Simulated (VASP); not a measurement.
# What goes wrong when the gap of LaBiS2O is computed with a bad input

Some runs for the gap of LaBiS2O get a fault in the input on purpose. Which of them show, and how? The starting structure is a cell with measured lattice constants from the literature and the atomic positions of a computed structure of the Materials Project. The atoms were first relaxed with LDA in that cell, in a run that isn't shown, and the relaxed structure is the one below.

Main program and level: VASP 6.6.1; Kohn-Sham DFT with plane waves and PAW; LDA.

### Step 1. Set-up

The structure is tetragonal, space group P4/nmm (No. 129). The conventional cell has a = 4.065 Å, b = 4.065 Å, c = 13.861 Å, α = 90.00°, β = 90.00°, γ = 90.00°. Nearest to Bi lie 5 S at 2.50 to 2.89 Å. Nearest to La lie 4 O at 2.37 Å and 4 S at 3.20 Å. Nearest to S lie 1 Bi at 2.50 Å and 4 La at 3.20 Å. Nearest to S lie 4 Bi at 2.89 Å. Nearest to O lie 4 La at 2.37 Å. Farther neighbours and most contacts between anions are not listed.

Coordinates:

```cif
data_structure
_symmetry_space_group_name_H-M 'P4/nmm:1'
_symmetry_Int_Tables_number 129
_cell_length_a 4.0646
_cell_length_b 4.0646
_cell_length_c 13.8614
_cell_angle_alpha 90.000
_cell_angle_beta 90.000
_cell_angle_gamma 90.000
_cell_volume 229.00
loop_
_atom_site_label
_atom_site_type_symbol
_atom_site_symmetry_multiplicity
_atom_site_Wyckoff_symbol
_atom_site_fract_x
_atom_site_fract_y
_atom_site_fract_z
_atom_site_occupancy
Bi1 Bi 2 c 0.50000 0.00000 0.13143 1
La1 La 2 c 0.00000 0.50000 0.41264 1
S1 S 2 c 0.50000 0.00000 0.31156 1
S2 S 2 c 0.00000 0.50000 0.10969 1
O1 O 2 b 0.50000 0.50000 0.50000 1
```

### Step 2. Reference bands

File INCAR:

```
SYSTEM = LaBiS2O
PREC = Accurate
ENCUT = 460
EDIFF = 1E-06
NELM = 100
ISMEAR = 0
SIGMA = 0.03
LREAL = .FALSE.
ALGO = Normal
GGA = CA
NBANDS = 68
LASPH = .TRUE.
LORBIT = 11
LWAVE = .FALSE.
LCHARG = .FALSE.
KPAR = 8
NCORE = 2
```

File POSCAR:

```
LaBiS2O
1.0
    4.0646000000      0.0000000000      0.0000000000
    0.0000000000      4.0646000000      0.0000000000
    0.0000000000      0.0000000000     13.8614000000
Bi La S O
2 2 4 2
Direct
    0.5000000000      0.0000000000      0.1314327886
    0.0000000000      0.5000000000      0.8685672114
    0.0000000000      0.5000000000      0.4126418739
    0.5000000000      0.0000000000      0.5873581261
    0.5000000000      0.0000000000      0.3115565074
    0.0000000000      0.5000000000      0.6884434926
    0.0000000000      0.5000000000      0.1096935560
    0.5000000000      0.0000000000      0.8903064440
    0.5000000000      0.5000000000      0.5000000000
    0.0000000000      0.0000000000      0.5000000000
```

File KPOINTS:

```
Automatic mesh
0
Gamma
6 6 2
0 0 0
```

File KPOINTS_OPT:

```
Line mode
8
Line-mode
Reciprocal
  0.00000000   0.00000000   0.00000000 GAMMA
  0.00000000   0.50000000   0.00000000 X

  0.00000000   0.50000000   0.00000000 X
  0.50000000   0.50000000   0.00000000 M

  0.50000000   0.50000000   0.00000000 M
  0.00000000   0.00000000   0.00000000 GAMMA

  0.00000000   0.00000000   0.00000000 GAMMA
  0.00000000   0.00000000   0.50000000 Z

  0.00000000   0.00000000   0.50000000 Z
  0.00000000   0.50000000   0.50000000 R

  0.00000000   0.50000000   0.50000000 R
  0.50000000   0.50000000   0.50000000 A

  0.50000000   0.50000000   0.50000000 A
  0.00000000   0.00000000   0.50000000 Z

  0.00000000   0.50000000   0.00000000 X
  0.00000000   0.50000000   0.50000000 R

  0.50000000   0.50000000   0.00000000 M
  0.50000000   0.50000000   0.50000000 A
```

PAW data sets: Bi_d, La, S and O (LDA family, release 64).

Command:

```sh
$ mpirun -np 16 vasp_std
```

What it wrote:

```text
[banner, memory and clock lines left out]
running   16 mpi-ranks, on    1 nodes
 distrk:  each k-point on    2 cores,    8 groups
 distr:  one band on    2 cores,    1 groups

 POSCAR found type information on POSCAR BiLaS O
 POSCAR found :  4 types and      10 ions
 LDA part: xc-table for (Slater(with rela. corr.)+CA(PZ))
 , standard interpolation
 POSCAR, INCAR and KPOINTS ok, starting setup
 FFT: planning ... GRIDC
 FFT: planning ... GRID_SOFT
 FFT: planning ... GRID
 WAVECAR not read
 entering main loop
       N       E                     dE             d eps       ncg     rms          rms(c)
DAV:   1     0.102608346260E+04    0.10261E+04   -0.32885E+04  2952   0.159E+03
DAV:   2     0.184093056206E+03   -0.84199E+03   -0.74024E+03  2824   0.400E+02
DAV:   3    -0.461827468617E+02   -0.23028E+03   -0.21043E+03  3176   0.202E+02
DAV:   4    -0.753369824735E+02   -0.29154E+02   -0.27900E+02  3892   0.702E+01
DAV:   5    -0.771286028508E+02   -0.17916E+01   -0.17768E+01  4872   0.194E+01    0.158E+01
DAV:   6    -0.686834505589E+02    0.84452E+01   -0.31926E+01  4336   0.228E+01    0.827E+00
DAV:   7    -0.685962025326E+02    0.87248E-01   -0.60892E+00  4752   0.106E+01    0.560E+00
DAV:   8    -0.684501606655E+02    0.14604E+00   -0.17493E+00  4520   0.527E+00    0.202E+00
DAV:   9    -0.683871847900E+02    0.62976E-01   -0.84177E-01  4452   0.391E+00    0.111E+00
DAV:  10    -0.683881207025E+02   -0.93591E-03   -0.12807E-01  4044   0.139E+00    0.916E-01
DAV:  11    -0.683831702308E+02    0.49505E-02   -0.40712E-02  4568   0.671E-01    0.445E-01
DAV:  12    -0.683838452890E+02   -0.67506E-03   -0.12689E-02  4392   0.467E-01    0.280E-01
DAV:  13    -0.683834941196E+02    0.35117E-03   -0.13874E-03  4296   0.159E-01    0.221E-01
DAV:  14    -0.683831723672E+02    0.32175E-03   -0.95844E-04  4176   0.103E-01    0.126E-01
DAV:  15    -0.683831233738E+02    0.48993E-04   -0.79781E-05  4368   0.411E-02    0.944E-02
DAV:  16    -0.683830302858E+02    0.93088E-04   -0.73831E-04  3856   0.886E-02    0.193E-02
DAV:  17    -0.683830296345E+02    0.65129E-06   -0.64140E-05  4208   0.421E-02    0.122E-02
DAV:  18    -0.683830303084E+02   -0.67387E-06   -0.11982E-05  3912   0.116E-02    0.870E-03
DAV:  19    -0.683830305176E+02   -0.20921E-06   -0.92713E-06  2944   0.112E-02
   1 F= -.68383031E+02 E0= -.68383031E+02  d E =-.470548E-26
 Start KPOINTS_OPT (optional k-point list driver)
k-point batch [1-20\72]
       N       E                     dE             ncg
DAV:   1     0.103822975900E+05   -0.26779E+05     2936
DAV:   2    -0.635807442710E+04   -0.16740E+05     2816
DAV:   3    -0.106890406222E+05   -0.43310E+04     3332
DAV:   4    -0.111993102428E+05   -0.51027E+03     4152
DAV:   5    -0.112306619365E+05   -0.31352E+02     5096
DAV:   6    -0.112323398387E+05   -0.16779E+01     4928
DAV:   7    -0.112324527937E+05   -0.11296E+00     5104
DAV:   8    -0.112324602838E+05   -0.74901E-02     4848
DAV:   9    -0.112324607370E+05   -0.45318E-03     5032
DAV:  10    -0.112324607656E+05   -0.28659E-04     4440
DAV:  11    -0.112324607669E+05   -0.12709E-05     2944
DAV:  12    -0.112324607671E+05   -0.22031E-06     2464
[...]
k-point batch [61-72\72]
       N       E                     dE             ncg
DAV:   1     0.164290367210E+05   -0.24962E+05     1764
DAV:   2     0.642959553684E+04   -0.99994E+04     1720
DAV:   3     0.393454382312E+04   -0.24951E+04     1988
DAV:   4     0.363397697268E+04   -0.30057E+03     2476
DAV:   5     0.361518281602E+04   -0.18794E+02     2936
DAV:   6     0.361396475441E+04   -0.12181E+01     3040
DAV:   7     0.361389334365E+04   -0.71411E-01     2976
DAV:   8     0.361388908733E+04   -0.42563E-02     2984
DAV:   9     0.361388887133E+04   -0.21599E-03     2976
DAV:  10     0.361388885988E+04   -0.11455E-04     2472
DAV:  11     0.361388885941E+04   -0.46774E-06     1736
```

The job ended after 2.9 min (16 MPI ranks of Intel Xeon Platinum 8488C (Sapphire Rapids), shared host; peak memory 6.1 GiB).

Lines that name or quote the potential files are left out of all logs, and their timing lines are given in words.

OUTCAR, selected parts (step 2):

```text
ion  position               nearest neighbor table
   1  0.500  0.000  0.131-   5 2.50   7 2.89   7 2.89   7 2.89   7 2.89   8 3.34
   2  0.000  0.500  0.869-   6 2.50   8 2.89   8 2.89   8 2.89   8 2.89   7 3.34
   3  0.000  0.500  0.413-   9 2.37  10 2.37  10 2.37   9 2.37   5 3.20   5 3.20   5 3.20   5 3.20

  LATTYP: Found a simple tetragonal cell.
 ALAT       =     4.0646000000
 C/A-ratio  =     3.4102740737

 Subroutine GETGRP returns: Found 16 space group operations
 (whereof  8 operations were pure point group operations)

The static configuration has the point symmetry D_2d.
 The point group associated with its full space group is D_4h.

 Found     20 irreducible k-points:

   k-points           NKPTS =     20   k-points in BZ     NKDIM =     20   number of bands    NBANDS=     68

   dimension x,y,z NGX =    28 NGY =   28 NGZ =   98
   dimension x,y,z NGXF=    56 NGYF=   56 NGZF=  196

   ENCUT  =  460.0 eV  33.81 Ry    5.81 a.u.   7.11  7.11 24.24*2*pi/ulx,y,z

   NELECT =      88.0000    total number of electrons

 k-points in reciprocal lattice and weights: Automatic mesh
   0.00000000  0.00000000  0.00000000       0.014
   0.16666667  0.00000000  0.00000000       0.056
   0.33333333  0.00000000  0.00000000       0.056
   0.50000000  0.00000000  0.00000000       0.028
   0.16666667  0.16666667  0.00000000       0.056
   0.33333333  0.16666667  0.00000000       0.111
   0.50000000  0.16666667  0.00000000       0.056
   0.33333333  0.33333333  0.00000000       0.056
   0.50000000  0.33333333  0.00000000       0.056
[...]
0.50000000  0.33333333  0.50000000       0.056
   0.50000000  0.50000000  0.50000000       0.014

 average (electrostatic) potential at core
       1-105.7249       2-105.7249       3 -96.5181       4 -96.5181       5 -85.3050
       6 -85.3050       7 -86.0642       8 -86.0642       9 -69.4299      10 -69.4299

 E-fermi :   5.2435

 k-point     1 :       0.0000    0.0000    0.0000
  band No.  band energies     occupation
    ...
     40       4.3678      2.00000
     41       4.6064      2.00000
     42       4.6064      2.00000
     43       5.0004      2.00000
     44       5.0004      2.00000
     45       8.4038      0.00000
     46       8.7819      0.00000
     47       8.7993      0.00000
     48       8.8949      0.00000
     49       9.2014      0.00000
    ...

 k-point     2 :       0.1667    0.0000    0.0000
  band No.  band energies     occupation
    ...
     40       4.0435      2.00000
     41       4.4989      2.00000
     42       4.5378      2.00000
     43       4.8295      2.00000
     44       4.9076      2.00000
     45       8.1583      0.00000
     46       8.6297      0.00000
     47       8.6307      0.00000
     48       8.6613      0.00000
     49       8.7525      0.00000
    ...

 k-point     3 :       0.3333    0.0000    0.0000
  band No.  band energies     occupation
    ...
     40       4.0629      2.00000
     41       4.3302      2.00000
     42       4.5545      2.00000
     43       4.6148      2.00000
     44       4.7533      2.00000
     45       6.6513      0.00000
     46       7.1103      0.00000
     47       7.1143      0.00000
     48       7.3875      0.00000
     49       8.3347      0.00000
    ...

  Total       -6.6978450     -6.6978450     -3.4470867      0.0000000      0.0000000      0.0000000
  in kB      -46.8600721    -46.8600721    -24.1168216      0.0000000      0.0000000      0.0000000
  external PRESSURE =     -39.2789886 kB  Pullay stress =       0.0000000 kB

  energy-cutoff  :      460.00
  volume of cell :      229.00
      direct lattice vectors                 reciprocal lattice vectors
     4.064600000  0.000000000  0.000000000     0.246026669  0.000000000  0.000000000
     0.000000000  4.064600000  0.000000000     0.000000000  0.246026669  0.000000000
     0.000000000  0.000000000 13.861400000     0.000000000  0.000000000  0.072142785

 POSITION                                       TOTAL-FORCE (eV/Angst)
 -----------------------------------------------------------------------------------
      2.03230      0.00000      1.82184        -0.000000     -0.000000      0.012523
      0.00000      2.03230     12.03956         0.000000     -0.000000     -0.012523
      0.00000      2.03230      5.71979         0.000000     -0.000000     -0.019923
      2.03230      0.00000      8.14161         0.000000      0.000000      0.019923
      2.03230      0.00000      4.31861        -0.000000     -0.000000      0.015197
      0.00000      2.03230      9.54279         0.000000      0.000000     -0.015197
      0.00000      2.03230      1.52051         0.000000     -0.000000     -0.012855
      2.03230      0.00000     12.34089         0.000000      0.000000      0.012855
      2.03230      2.03230      6.93070         0.000000      0.000000      0.000000
      0.00000      0.00000      6.93070         0.000000     -0.000000      0.000000
 -----------------------------------------------------------------------------------
    total drift:                                0.000000     -0.000000      0.000000

  FREE ENERGIE OF THE ION-ELECTRON SYSTEM (eV)
  ---------------------------------------------------
  free  energy   TOTEN  =       -68.3830305176 eV

  energy  without entropy=      -68.3830305176  energy(sigma->0) =      -68.38303052

 total charge
# of ion       s       p       d       f       tot
--------------------------------------------------
    1        1.608   1.054   9.969   0.000  12.631
    2        1.608   1.054   9.969   0.000  12.631
    3        2.034   5.673   0.650   0.248   8.604
    4        2.034   5.673   0.650   0.248   8.604
    5        1.338   2.380   0.000   0.000   3.718
    6        1.338   2.380   0.000   0.000   3.718
    7        1.354   2.298   0.000   0.000   3.653
    8        1.354   2.298   0.000   0.000   3.653
    9        1.567   3.450   0.000   0.000   5.017
   10        1.567   3.450   0.000   0.000   5.017
--------------------------------------------------
tot         15.801  29.712  21.237   0.495  67.246

[... 3 further parts left out ...]
```

Spin-orbit coupling is off here; with elements this heavy it can split and shift levels by tenths of an eV, and by up to about 1 eV where a band edge is a 6p state. At this level the cell is under a tension of 3.9 GPa, so at these settings it is away from equilibrium.

The reference gap is 0.827 eV.

### Step 3. Bands with a fixed density without a density file

A slip made on purpose: a fixed density without a density file. Against step 2 the input has ICHARG = 11 (also changed: NELM).

Edit INCAR of step 2 so:

```diff
@@ -4,3 +4,3 @@
 EDIFF = 1E-06
-NELM = 100
+NELM = 60
 ISMEAR = 0
@@ -17 +17,2 @@
 NCORE = 2
+ICHARG = 11
```

POSCAR is that of step 2.

KPOINTS is that of step 2.

KPOINTS_OPT is that of step 2.

Command:

```sh
$ mpirun -np 16 vasp_std
```

What it wrote:

```text
[banner, memory and clock lines left out]
running   16 mpi-ranks, on    1 nodes
[...]
LDA part: xc-table for (Slater(with rela. corr.)+CA(PZ))
 , standard interpolation
 POSCAR, INCAR and KPOINTS ok, starting setup
[...]
WARNING: CHGCAR is incomplete
|                                                                             |
|     EEEEEEE  RRRRRR   RRRRRR   OOOOOOO  RRRRRR      ###     ###     ###     |
|     E        R     R  R     R  O     O  R     R     ###     ###     ###     |
|     E        R     R  R     R  O     O  R     R     ###     ###     ###     |
|     EEEEE    RRRRRR   RRRRRR   O     O  RRRRRR       #       #       #      |
|     E        R   R    R   R    O     O  R   R                               |
|     E        R    R   R    R   O     O  R    R      ###     ###     ###     |
|     EEEEEEE  R     R  R     R  OOOOOOO  R     R     ###     ###     ###     |
|                                                                             |
|     ERROR: charge density could not be read from file CHGCAR for            |
|     ICHARG>10                                                               |
|                                                                             |
|       ---->  I REFUSE TO CONTINUE WITH THIS SICK JOB ... BYE!!! <----       |
|                                                                             |

1
1
1
1
1
1
1
1
1
1
1
1
1
1
1
1
```

It took 8.8 s on 16 MPI ranks.

VASP stopped with this message: “ERROR: charge density could not be read from file CHGCAR for ICHARG>10”.

### Step 4. Bands with a cutoff far too low

A slip made on purpose: a cutoff far too low. Against step 2 the input has ENCUT = 180 (also changed: NELM).

Edit INCAR of step 3 so:

```diff
@@ -2,3 +2,3 @@
 PREC = Accurate
-ENCUT = 460
+ENCUT = 180
 EDIFF = 1E-06
@@ -17,2 +17 @@
 NCORE = 2
-ICHARG = 11
```

POSCAR is that of step 3.

KPOINTS is that of step 3.

KPOINTS_OPT is that of step 3.

Command:

```sh
$ mpirun -np 16 vasp_std
```

What it wrote:

```text
[... set-up lines as in an earlier step ...]
 entering main loop
       N       E                     dE             d eps       ncg     rms          rms(c)
DAV:   1     0.600452104231E+03    0.60045E+03   -0.21056E+04  2936   0.621E+02
DAV:   2     0.122946968518E+02   -0.58816E+03   -0.52641E+03  2968   0.230E+02
DAV:   3    -0.694982918304E+02   -0.81793E+02   -0.78611E+02  3292   0.917E+01
DAV:   4    -0.736964024368E+02   -0.41981E+01   -0.41577E+01  3768   0.191E+01
[...]
DAV:  15    -0.677060254340E+02    0.98459E-06   -0.23557E-05  3452   0.178E-02    0.218E-02
DAV:  16    -0.677060236543E+02    0.17797E-05   -0.48435E-06  2852   0.831E-03    0.101E-02
DAV:  17    -0.677060233608E+02    0.29354E-06   -0.21784E-06  2336   0.534E-03
   1 F= -.67706023E+02 E0= -.67706023E+02  d E =-.313996E-13
 Start KPOINTS_OPT (optional k-point list driver)
k-point batch [1-20\72]
       N       E                     dE             ncg
DAV:   1     0.239252524241E+04   -0.20893E+05     2992
DAV:   2    -0.976070611828E+04   -0.12153E+05     2976
DAV:   3    -0.113788058140E+05   -0.16181E+04     3504
DAV:   4    -0.114477414200E+05   -0.68936E+02     4168
[...]
DAV:   9    -0.114509656557E+05   -0.24394E-04     3108
DAV:  10    -0.114509656577E+05   -0.19950E-05     2720
DAV:  11    -0.114509656579E+05   -0.17796E-06     1856
[...]
k-point batch [61-72\72]
       N       E                     dE             ncg
DAV:   1     0.780354158776E+04   -0.18039E+05     1784
DAV:   2     0.603595806458E+03   -0.71999E+04     1792
DAV:   3    -0.325577767769E+03   -0.92917E+03     2036
DAV:   4    -0.365629152529E+03   -0.40051E+02     2432
[...]
DAV:   9    -0.367479276304E+03   -0.18050E-04     1832
DAV:  10    -0.367479277820E+03   -0.15158E-05     1640
DAV:  11    -0.367479277941E+03   -0.12096E-06     1072
```

It took 42 s on 16 MPI ranks; peak memory 3.2 GiB.

OUTCAR, selected parts (step 4):

```text
  Total      -91.4261995    -91.4261995    -88.6503013      0.0000000      0.0000000      0.0000000
  in kB     -639.6442905   -639.6442905   -620.2232986      0.0000000      0.0000000      0.0000000
  external PRESSURE =    -633.1706265 kB  Pullay stress =       0.0000000 kB

 POSITION                                       TOTAL-FORCE (eV/Angst)
 -----------------------------------------------------------------------------------
      2.03230      0.00000      1.82184        -0.000000      0.000000      0.041509
      0.00000      2.03230     12.03956        -0.000000     -0.000000     -0.041509
      0.00000      2.03230      5.71979        -0.000000     -0.000000     -0.143902
      2.03230      0.00000      8.14161        -0.000000      0.000000      0.143902
      2.03230      0.00000      4.31861        -0.000000     -0.000000      0.134534
      0.00000      2.03230      9.54279        -0.000000      0.000000     -0.134534
      0.00000      2.03230      1.52051        -0.000000      0.000000     -0.037168
      2.03230      0.00000     12.34089        -0.000000      0.000000      0.037168
      2.03230      2.03230      6.93070         0.000000     -0.000000      0.000000
      0.00000      0.00000      6.93070        -0.000000      0.000000      0.000000
 -----------------------------------------------------------------------------------
    total drift:                                0.000000      0.000000      0.000000

  FREE ENERGIE OF THE ION-ELECTRON SYSTEM (eV)
  ---------------------------------------------------
  free  energy   TOTEN  =       -67.7060233608 eV

  energy  without entropy=      -67.7060233608  energy(sigma->0) =      -67.70602336

[... 1 part as in an earlier step ...]

[... 2 further parts left out ...]
[key lines of the parts left out:]
E-fermi :   5.2150
```

With a cutoff far too low the gap is 0.806 eV, -0.022 eV from the reference.

(Continued in part 2 of 2.)

[Lines on the potential files, build, host, timing and source positions are cut from VASP's logs without a mark.]

[Logs are printed without paths, hosts, clocks, repeated set-up lines and the standing remarks that a program may print on its own settings, such as how far it seeks lower states.]

[Hosts, paths, dates, database ids (printed as entryN), source tags and the programs' standing remarks are cut or masked in the printed files.]
